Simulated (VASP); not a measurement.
Wanted: the native input for a VASP 6.6.1 run.

```yaml
Task: single point
Functional: PBE
Potentials_or_basis: VASP PAW PBE potentials, release 64 (Na_pv, B, H)
Cutoff: 520 eV
k_mesh: 4 × 4 × 4
Occupations: gaussian, width 0.1 eV
Spin: no spin polarisation
Dipole_correction: no
Further_INCAR_settings: ALGO = Normal; EDIFF = 1e-07; NBANDS = 26
```

The structure of NaBH4 lies in POSCAR:

```
NaBH4
1.0
    4.2763238900      0.0000000000      0.0000000000
    0.0000000000      4.2763238900      0.0000000000
    0.0000000000      0.0000000000      5.7988274300
Na B H
2 2 8
Direct
    0.5000000000      0.5000000000      0.5000000000
    0.0000000000      0.0000000000      0.0000000000
    0.5000000000      0.5000000000      0.0000000000
    0.0000000000      0.0000000000      0.5000000000
    0.9914190300      0.2332125400      0.3792786900
    0.0085809700      0.7667874600      0.3792786900
    0.2332125400      0.0085809700      0.6207213100
    0.4914190300      0.2667874600      0.1207213100
    0.2667874600      0.5085809700      0.8792786900
    0.7667874600      0.9914190300      0.6207213100
    0.7332125400      0.4914190300      0.8792786900
    0.5085809700      0.7332125400      0.1207213100
```

The cell comes from a database or a generator and needn't be the stable form of this composition.

These files were run (other wordings do the same):

INCAR

```
SYSTEM = NaBH4
PREC     = Accurate       ! precision mode
ENCUT    = 520            ! plane-wave cutoff, eV
EDIFF    = 1E-7           ! SCF threshold, eV
ISMEAR   = 0              ! smearing method
SIGMA    = 0.1            ! smearing width, eV
LREAL    = .FALSE.        ! projectors in reciprocal space
LASPH    = .TRUE.         ! aspherical terms in the spheres
NELM     = 100            ! most SCF steps
ALGO     = Normal         ! electronic algorithm
ISIF     = 2              ! what is computed and relaxed
LWAVE    = .FALSE.        ! write WAVECAR
LCHARG   = .FALSE.        ! write CHGCAR
GGA      = PE             ! functional
NBANDS   = 26             ! bands
```

KPOINTS

```
Automatic mesh
0
G
  4 4 4
  0 0 0
```

Potentials or basis: VASP PAW PBE potentials, release 64 (Na_pv, B, H).

Launch:

```console
$ cat potpaw_PBE.64/Na_pv/POTCAR potpaw_PBE.64/B/POTCAR potpaw_PBE.64/H/POTCAR > POTCAR
$ mpirun -np 1 vasp_std > vasp.out
```

It gave:

```
Pressure               : 1.4 GPa
Largest force          : 0.097 eV/Å
Band gap on the k mesh : 6.34 eV, indirect (least direct gap 6.41 eV)
```

Wall time 20 s on 1 thread of Intel(R) Xeon(R) 6975P-C (Granite Rapids), with other jobs on the host, peak memory 0.22 GiB.
